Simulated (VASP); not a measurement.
Here is a VASP 6.6.1 calculation.

File INCAR:

```
SYSTEM = Zr7AsO16
PREC = Accurate ; ENCUT = 520
EDIFF = 1E-8 ; ISMEAR = -1
SIGMA = 0.01 ; LREAL = Auto
LASPH = .True. ; NELM = 100
ALGO = Fast ; ISIF = 2
LWAVE = .False. ; LCHARG = .False.
GGA = PE ; LEFG = .True.
NELECT = 184.0 ; NBANDS = 110
```

KPOINTS

```
regular mesh
0
Gamma
  4 4 4
  0 0 0
```

The input POSCAR:

```
Zr7AsO16
1.0
   -3.6001684600      3.6001684600      5.2251560400
    3.6001684600     -3.6001684600      5.2251560400
    3.6001684600      3.6001684600     -5.2251560400
As Zr O
1 7 16
Direct
    0.0000000000      0.0000000000      0.0000000000
    0.5000000000      0.5000000000      0.0000000000
    0.5000000000      0.0000000000      0.5000000000
    0.0000000000      0.5000000000      0.5000000000
    0.5000000000      0.5000000000      0.5000000000
    0.0000000000      0.0000000000      0.5000000000
    0.0000000000      0.5000000000      0.0000000000
    0.5000000000      0.0000000000      0.0000000000
    0.4008874550      0.1508874550      0.2500000000
    0.9008874550      0.6508874550      0.2500000000
    0.9008874550      0.1508874550      0.7500000000
    0.4008874550      0.6508874550      0.7500000000
    0.6508874550      0.4008874550      0.2500000000
    0.1508874550      0.9008874550      0.2500000000
    0.1508874550      0.4008874550      0.7500000000
    0.6508874550      0.9008874550      0.7500000000
    0.3491125450      0.5991125450      0.2500000000
    0.8491125450      0.0991125450      0.2500000000
    0.8491125450      0.5991125450      0.7500000000
    0.3491125450      0.0991125450      0.7500000000
    0.0991125450      0.3491125450      0.2500000000
    0.5991125450      0.8491125450      0.2500000000
    0.5991125450      0.3491125450      0.7500000000
    0.0991125450      0.8491125450      0.7500000000
```

Potentials or basis: VASP PAW PBE potentials, release 64 (As, Zr_sv, O).

Launch:

```console
$ cat potpaw_PBE.64/As/POTCAR potpaw_PBE.64/Zr_sv/POTCAR potpaw_PBE.64/O/POTCAR > POTCAR
$ mpirun -np 1 vasp_std > vasp.out
```

Task: What does it give for the band gap on the k mesh?

Result: 0.60 eV, direct.

Task: What does it give for the largest force?

Result: 2.185 eV/Å.

Forces on the atoms (eV/Å):
```
As   0.000  0.000  0.000
Zr   0.000  0.000  0.000
Zr   0.000  0.000  1.419
Zr   0.000  0.000 -1.419
Zr  -0.564  0.564  0.000
Zr   0.564 -0.564  0.000
Zr  -0.564 -0.564  0.000
Zr   0.564  0.564  0.000
O    0.000 -0.188 -0.309
O    0.000  0.580  0.107
O    0.000  0.188 -0.309
O    0.000 -0.580  0.107
O    0.000  0.014  0.023
O    0.000 -2.082  0.665
O    0.000 -0.014  0.023
O    0.000  2.082  0.665
O    0.580  0.000 -0.107
O   -0.188  0.000  0.309
O    0.188  0.000  0.309
O   -0.580  0.000 -0.107
O   -2.082  0.000 -0.665
O    0.014  0.000 -0.023
O   -0.014  0.000 -0.023
O    2.082  0.000 -0.665
```

Caveat: the cell carries a net charge on a neutralising background, which shifts energy and pressure; the cell is charged against a uniform background, so pressure and absolute levels hang on convention. As with any semilocal functional, this PBE gap is likely too small.

Time and hardware: the VASP run behind this (24 atoms in its input) needed 21 min of wall time on one MPI rank of Intel Xeon 6975P-C (Granite Rapids). The host was shared with other jobs, which can slow a run.
